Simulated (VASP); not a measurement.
# CdAg: single point with PBEsol

The system is CdAg.

```xyz
2
Lattice="3.3738 0.0000 0.0000 0.0000 3.3738 0.0000 0.0000 0.0000 3.3738" Properties=species:S:1:pos:R:3 pbc="T T T"
Cd    1.6869    1.6869    1.6869
Ag    0.0000    0.0000    0.0000
```

```json
{
 "Program": "VASP 6.6.1",
 "Task": "single point",
 "Functional": "PBEsol",
 "Potentials or basis": "VASP PAW PBE potentials, release 64 (Cd, Ag)",
 "Cutoff": "520 eV",
 "k mesh": "12 × 12 × 12",
 "Occupations": "fermi-dirac, width 0.05 eV",
 "Spin": "no spin polarisation"
}
```

| Quantity | Value |
| --- | --- |
| Pressure | -4.4 GPa |
| Band gap on the k mesh | zero (an odd number of electrons rules out a gap without spin polarisation) |

Levels at points of the mesh, in eV from the Fermi level:
| k point | band 9 | band 10 | band 11 | band 12 | band 13 | band 14 | band 15 | band 16 |
| --- | --- | --- | --- | --- | --- | --- | --- | --- |
| (0.00, 0.00, 0.00) | -4.19 | -4.19 | -4.19 | 4.96 | 4.96 | 4.96 | 9.13 | 10.56 |
| (0.50, 0.00, 0.00) | -4.79 | -4.58 | -4.33 | -2.79 | 10.04 | 10.04 | 10.45 | 10.45 |
| (0.50, 0.50, 0.00) | -4.29 | -3.94 | -1.31 | -1.31 | 1.25 | 1.75 | 10.99 | 11.71 |
| (0.50, 0.50, 0.50) | -3.92 | -3.92 | 2.21 | 4.09 | 4.09 | 4.09 | 4.20 | 4.20 |

Run time: 64 s on 1 thread of Intel Xeon 8259CL (shared host), peak memory 0.2 GiB.

Caveat: the cell stands under tension; the PAW data sets were made with another functional, which shifts forces and pressure a little.
